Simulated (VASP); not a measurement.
# LiSi (Fd-3m) in VASP: further runs

LiSi is run at these levels: PBEsol; tasks: single point.

Everything below comes from runs of VASP 6.6.1. Logs are shortened: lines on timing, memory, paths and dates and some standing lists are left out, and cuts for length are marked.

## (1) The cell of the first run

Symmetry: Fd-3m, No. 227, cubic system. The conventional cell has a = 6.221 Å, b = 6.221 Å, c = 6.221 Å, α = 90.00°, β = 90.00°, γ = 90.00°. Li (site symmetry -43m) has 4 Li at 2.69 Å and 10 Si at 2.69 to 3.11 Å within 3.6 Å. Si (site symmetry -43m) has 10 Li at 2.69 to 3.11 Å and 4 Si at 2.69 Å within 3.6 Å.

## (2) Single point, PBEsol

Input file INCAR:

```
PREC = Accurate
ENCUT = 520
EDIFF = 1E-7
ISMEAR = -1
SIGMA = 0.1
LREAL = F
LASPH = T
NELM = 80
ALGO = Normal
ISIF = 2
LWAVE = F
LCHARG = F
GGA = PS
NBANDS = 15
```

Input file KPOINTS:

```
Automatic mesh
0
Gamma
  7 7 7
```

Input file POSCAR:

```
LiSi
1.0
    4.3990600000      0.0000000000      0.0000000000
    2.1995300000      3.8096977128      0.0000000000
    2.1995300000      1.2698992376      3.5918174493
Li Si
2 2
Direct
    0.5000000000      0.5000000000      0.5000000000
    0.7500000000      0.7500000000      0.7500000000
    0.2500000000      0.2500000000      0.2500000000
    0.0000000000      0.0000000000      0.0000000000
```

Potentials or basis: VASP PAW PBE potentials, release 64 (Li_sv, Si).

Launch:

```console
$ cat potpaw_PBE.64/Li_sv/POTCAR potpaw_PBE.64/Si/POTCAR > POTCAR
$ mpirun -np 1 vasp_std > vasp.out
```

OUTCAR:

```text
PREC = Accurate
   ENCUT = 520
   EDIFF = 1E-7
   ISMEAR = -1
   LREAL = F
   LASPH = T
   NELM = 80
   ISIF = 2
   GGA = PS

 ion  position               nearest neighbor table
   1  0.500  0.500  0.500-   3 2.69   3 2.69   3 2.69   3 2.69
   2  0.750  0.750  0.750-   4 2.69   4 2.69   4 2.69   4 2.69
   3  0.250  0.250  0.250-   4 2.69   1 2.69   1 2.69   4 2.69   4 2.69   1 2.69   1 2.69   4 2.69

   4  0.000  0.000  0.000-   2 2.69   3 2.69   2 2.69   3 2.69   2 2.69   3 2.69   3 2.69   2 2.69

  LATTYP: Found a face centered cubic cell.
 ALAT       =     6.2212103137

  Lattice vectors:

 A1 = (   4.3990600000,   0.0000000000,   0.0000000000)
 A2 = (   2.1995300000,   3.8096977128,   0.0000000000)
 A3 = (   2.1995300000,   1.2698992376,   3.5918174493)

Analysis of symmetry for initial positions (statically):
=====================================================================
 Subroutine PRICEL returns:
 Original cell was already a primitive cell.

 Routine SETGRP: Setting up the symmetry group for a
 face centered cubic supercell.

 Subroutine GETGRP returns: Found 48 space group operations
 (whereof 24 operations were pure point group operations)
 out of a pool of 48 trial point group operations.

The static configuration has the point symmetry T_d .
 The point group associated with its full space group is O_h .

Analysis of symmetry for dynamics (positions and initial velocities):
=====================================================================
 Subroutine PRICEL returns:
 Original cell was already a primitive cell.

 Routine SETGRP: Setting up the symmetry group for a
 face centered cubic supercell.

 Subroutine GETGRP returns: Found 48 space group operations
 (whereof 24 operations were pure point group operations)
 out of a pool of 48 trial point group operations.

The dynamic configuration has the point symmetry T_d .
 The point group associated with its full space group is O_h .

 Subroutine INISYM returns: Found 48 space group operations
 (whereof 24 operations are pure point group operations),
 and found     1 'primitive' translations

----------------------------------------------------------------------------------------

                                     Primitive cell

  volume of cell :      60.1956

  direct lattice vectors                    reciprocal lattice vectors
     4.399060000  0.000000000  0.000000000     0.227321291 -0.131244009 -0.092803529
     2.199530000  3.809697713  0.000000000     0.000000000  0.262488018 -0.092803529
     2.199530000  1.269899238  3.591817449     0.000000000  0.000000000  0.278410586

  length of vectors
     4.399060000  4.399060000  4.399060000     0.278410586  0.278410586  0.278410586

  position of ions in fractional coordinates (direct lattice)
     0.500000000  0.500000000  0.500000000
     0.750000000  0.750000000  0.750000000
     0.250000000  0.250000000  0.250000000
     0.000000000  0.000000000  0.000000000

  ion indices of the primitive-cell ions
   primitive index   ion index
                 1           1
                 2           2
                 3           3
                 4           4

----------------------------------------------------------------------------------------

 KPOINTS: Automatic mesh

Automatic generation of k-mesh.
 Grid dimensions read from file:
 generate k-points for:    7    7    7

 Generating k-lattice:

  Cartesian coordinates                     Fractional coordinates (reciprocal lattice)
     0.032474470 -0.018749144 -0.013257647     0.142857143 -0.000000000 -0.000000000
     0.000000000  0.037498288 -0.013257647     0.000000000  0.142857143  0.000000000
     0.000000000  0.000000000  0.039772941     0.000000000  0.000000000  0.142857143

  Length of vectors
     0.039772941  0.039772941  0.039772941

  Shift w.r.t. Gamma in fractional coordinates (k-lattice)
     0.000000000  0.000000000  0.000000000

 Subroutine IBZKPT returns following result:
 ===========================================

 Found     20 irreducible k-points:

 Following reciprocal coordinates:
            Coordinates               Weight
  0.000000  0.000000  0.000000      1.000000
  0.142857  0.000000 -0.000000      8.000000
  0.285714  0.000000 -0.000000      8.000000
  0.428571 -0.000000 -0.000000      8.000000
  0.142857  0.142857 -0.000000      6.000000
  0.285714  0.142857 -0.000000     24.000000
[... 12 lines left out ...]
 -0.428571  0.428571  0.142857     24.000000
 -0.285714  0.428571  0.142857     24.000000
   k-points           NKPTS =     20   k-points in BZ     NKDIM =     20   number of bands    NBANDS=     15
   number of dos      NEDOS =    301   number of ions     NIONS =      4
   total plane-waves  NPLWV =  46656
   dimension x,y,z NGX =    36 NGY =   36 NGZ =   36
   dimension x,y,z NGXF=    72 NGYF=   72 NGZF=   72
   ions per type =               2   2
   NGX,Y,Z   is equivalent  to a cutoff of  13.60, 13.60, 13.60 a.u.
   NGXF,Y,Z  is equivalent  to a cutoff of  27.21, 27.21, 27.21 a.u.
 SYSTEM =  unknown system
   PREC   = accura    normal or accurate (medium, high low for compatibility)
   ISTART =      0    job   : 0-new  1-cont  2-samecut
   ICHARG =      2    charge: 1-file 2-atom 10-const
   ISPIN  =      1    spin polarized calculation?
   LNONCOLLINEAR =      F non collinear calculations
   LSORBIT =      F    spin-orbit coupling
   LASPH  =      T    aspherical Exc in radial PAW
   ENCUT  =  520.0 eV  38.22 Ry    6.18 a.u.   8.18  8.18  8.18*2*pi/ulx,y,z
   NELM   =     80;   NELMIN=  2; NELMDL= -5     # of ELM steps
   EDIFF  = 0.1E-06   stopping-criterion for ELM
   LREAL  =      F    real-space projection
   EDIFFG = 0.1E-05   stopping-criterion for IOM
   NSW    =      0    number of steps for IOM
   IBRION =     -1    ionic relax: 0-MD 1-quasi-New 2-CG
   NFREE  =      0    steps in history (QN), initial steepest desc. (CG)
   ISIF   =      2    stress and relaxation
   ISYM   =      2    0-nonsym 1-usesym 2-fastsym
   POTIM  = 0.5000    time-step for ionic-motion
   TEBEG  =    0.0;   TEEND  =   0.0 temperature during run
   PSTRESS=    0.0 pullay stress
   NELECT =      14.0000    total number of electrons
   NUPDOWN=      -1.0000    fix difference up-down
   EMIN   =  10.00;   EMAX   =-10.00  energy-range for DOS
   EFERMI =   0.00;   METHOD = LEGACY
   ISMEAR =    -1;   SIGMA  =   0.10  broadening in eV -4-tet -1-fermi 0-gaus
   EFERMI_NEDOS =   21; number of points for ismear=-14 and -15
   IALGO  =     38    algorithm
   IMIX   =      4    mixing-type and parameters
     AMIX     =   0.40;   BMIX     =  1.00
     AMIX_MAG =   1.60;   BMIX_MAG =  1.00
  volume/ion in A,a.u.               =      15.05       101.55
  Fermi-wavevector in a.u.,A,eV,Ry     =   1.006768  1.902515 13.790611  1.013581
  Thomas-Fermi vector in A             =   2.139531
   LORBIT       =      0    0 simple, 1 ext, 2 COOP (PROOUT), +10 PAW based schemes
   GGA     = PS    functional components
   LHFCALC =     F    Hartree Fock is set to
   AEXX    =    0.0000 exact exchange contribution
   IVDW    =     0    specifies the selected vdW correction
   LEPSILON=     F    determine dielectric tensor
   LRPA    =     F    only Hartree local field effects (RPA)
 non-spin polarized calculation
  energy-cutoff  :      520.00
  volume of cell :       60.20
 maximum number of plane-waves:      1639
 NGX is ok and might be reduce to    36
   NGX = 17   NGY = 17   NGZ = 17

 number of electron      14.0000015 magnetization

 Free energy of the ion-electron system (eV)
  ---------------------------------------------------
  ext. energy  EPLUGINS =         0.00000000
  ---------------------------------------------------
  free energy    TOTEN  =       -15.25643819 eV

  energy without entropy =      -15.16836248  energy(sigma->0) =      -15.21240033

 E-fermi :   5.7101     XC(G=0):  -9.5350

 val. band max:        5.6992733991   @ k =  -0.2857   0.4286   0.1429
 cond. band min:       5.8138251370   @ k =   0.4286   0.2857  -0.0000
 fundamental gap:      0.1145517380
 Fermi energy:         5.7101474181

 k-point     1 :       0.0000    0.0000    0.0000
  band No.  band energies     occupation
      1     -40.1359      2.00000
      2     -40.0838      2.00000
      3      -5.3825      2.00000
      4       4.1262      2.00000
      5       4.3798      2.00000
      6       4.3798      2.00000
      7       4.3798      2.00000
      8       5.5075      1.76718
      9       5.5075      1.76718
     10       5.5075      1.76717
     11       9.8708      0.00000
     12       9.8708      0.00000
     13       9.8708      0.00000
     14      10.5212      0.00000
     15      10.7026      0.00000

 k-point     2 :       0.1429    0.0000   -0.0000
  band No.  band energies     occupation
      1     -40.1340      2.00000
      2     -40.0855      2.00000
      3      -5.2084      2.00000
      4       2.1513      2.00000
      5       3.9791      2.00000
      6       3.9791      2.00000
      7       4.6760      1.99994
      8       6.0149      0.09062
      9       6.0149      0.09062
     10       7.0816      0.00000
     11       8.8771      0.00000
     12       8.8771      0.00000
     13      10.1041      0.00000
     14      11.1529      0.00000
     15      12.4570      0.00000
[... 293 lines left out ...]
      3      -3.1820      2.00000
      4      -1.8049      2.00000
      5       1.3277      2.00000
      6       1.5959      2.00000
      7       5.6498      1.29312
      8       5.6769      1.16472
      9       8.4221      0.00000
     10      10.0377      0.00000
     11      10.9526      0.00000
     12      11.7916      0.00000
     13      12.8121      0.00000
     14      13.4808      0.00000
     15      15.1353      0.00000

 k-point    20 :      -0.2857    0.4286    0.1429
  band No.  band energies     occupation
      1     -40.1131      2.00000
      2     -40.1059      2.00000
      3      -2.9360      2.00000
      4      -2.0778      2.00000
      5       0.9924      2.00000
      6       1.6830      2.00000
      7       5.6993      1.05432
      8       7.1734      0.00000
      9       8.2320      0.00000
     10       8.3927      0.00000
     11      10.8152      0.00000
     12      11.1412      0.00000
     13      13.1394      0.00000
     14      13.3329      0.00000
     15      15.3188      0.00000

------------------------ aborting loop because EDIFF is reached ----------------------------------------

  FORCE on cell =-STRESS in cart. coord.  units (eV):
  Direction    XX          YY          ZZ          XY          YZ          ZX
  --------------------------------------------------------------------------------------
  -------------------------------------------------------------------------------------
  Total       -0.5244997     -0.5244997     -0.5244997     -0.0000000      0.0000000     -0.0000000
  in kB      -13.9601858    -13.9601858    -13.9601858     -0.0000000      0.0000000     -0.0000000
  external PRESSURE =     -13.9601858 kB  Pullay stress =       0.0000000 kB

 VOLUME and BASIS-vectors are now :
 -----------------------------------------------------------------------------
  energy-cutoff  :      520.00
  volume of cell :       60.20
      direct lattice vectors                 reciprocal lattice vectors
     4.399060000  0.000000000  0.000000000     0.227321291 -0.131244009 -0.092803529
     2.199530000  3.809697713  0.000000000     0.000000000  0.262488018 -0.092803529
     2.199530000  1.269899238  3.591817449     0.000000000  0.000000000  0.278410586

 POSITION                                       TOTAL-FORCE (eV/Angst)
 -----------------------------------------------------------------------------------
      4.39906      2.53980      1.79591        -0.000000      0.000000      0.000000
      6.59859      3.80970      2.69386         0.000000     -0.000000     -0.000000
      2.19953      1.26990      0.89795         0.000000      0.000000      0.000000
      0.00000      0.00000      0.00000        -0.000000     -0.000000     -0.000000
 -----------------------------------------------------------------------------------
    total drift:                                0.000000      0.000000      0.000000

  FREE ENERGIE OF THE ION-ELECTRON SYSTEM (eV)
  ---------------------------------------------------
  free  energy   TOTEN  =       -15.2564381868 eV

  energy  without entropy=      -15.1683624753  energy(sigma->0) =      -15.21240033
```

Run time: 32 s. Hardware: 1 thread of Intel Xeon 8259CL, shared host; peak memory 0.2 GiB.

What came out:

- Free energy: -15.2564 eV
- Band gap on the k mesh: zero (bands 7 and 8 overlap by 0.97 eV)

Levels at points of the mesh, in eV from the Fermi level:
| k point | band 5 | band 6 | band 7 | band 8 | band 9 | band 10 |
| --- | --- | --- | --- | --- | --- | --- |
| (0.00, 0.00, 0.00) | -1.33 | -1.33 | -1.33 | -0.20 | -0.20 | -0.20 |

Caveat: the cutoff is under 1.25 times the usual one of these potentials, so pressure, stress and relaxed cells hold a basis-set (Pulay) error; the PAW data sets were made with another functional, which shifts forces and pressure a little.

## (3) Single point, PBEsol

Input file INCAR:

```
SYSTEM = LiSi
PREC = Accurate
ENCUT = 520
EDIFF = 1E-6
ISMEAR = -1
SIGMA = 0.1
LREAL = .FALSE.
LASPH = .TRUE.
NELM = 60
ALGO = Normal
ISIF = 2
LWAVE = .FALSE.
LCHARG = .FALSE.
GGA = PS
NBANDS = 15
```

Input file KPOINTS:

```
Automatic mesh
0
G
  7 7 7
  0 0 0
```

POSCAR is that of step 2.

Potentials or basis: VASP PAW PBE potentials, release 64 (Li_sv, Si).

Launch:

```console
$ cat potpaw_PBE.64/Li_sv/POTCAR potpaw_PBE.64/Si/POTCAR > POTCAR
$ mpirun -np 1 vasp_std > vasp.out
```

Wall time 34 s (1 thread of Intel Xeon 8259CL, shared host); peak memory 0.2 GiB.

The run converged. Its results:

- Free energy: -15.2564 eV
- Band gap on the k mesh: zero (bands 7 and 8 overlap by 0.97 eV)

Levels at points of the mesh, in eV from the Fermi level:
| k point | band 5 | band 6 | band 7 | band 8 | band 9 | band 10 |
| --- | --- | --- | --- | --- | --- | --- |
| (0.00, 0.00, 0.00) | -1.33 | -1.33 | -1.33 | -0.20 | -0.20 | -0.20 |

Caveat: the cutoff is under 1.25 times the usual one of these potentials, so pressure, stress and relaxed cells hold a basis-set (Pulay) error; the PAW data sets were made with another functional, which shifts forces and pressure a little.
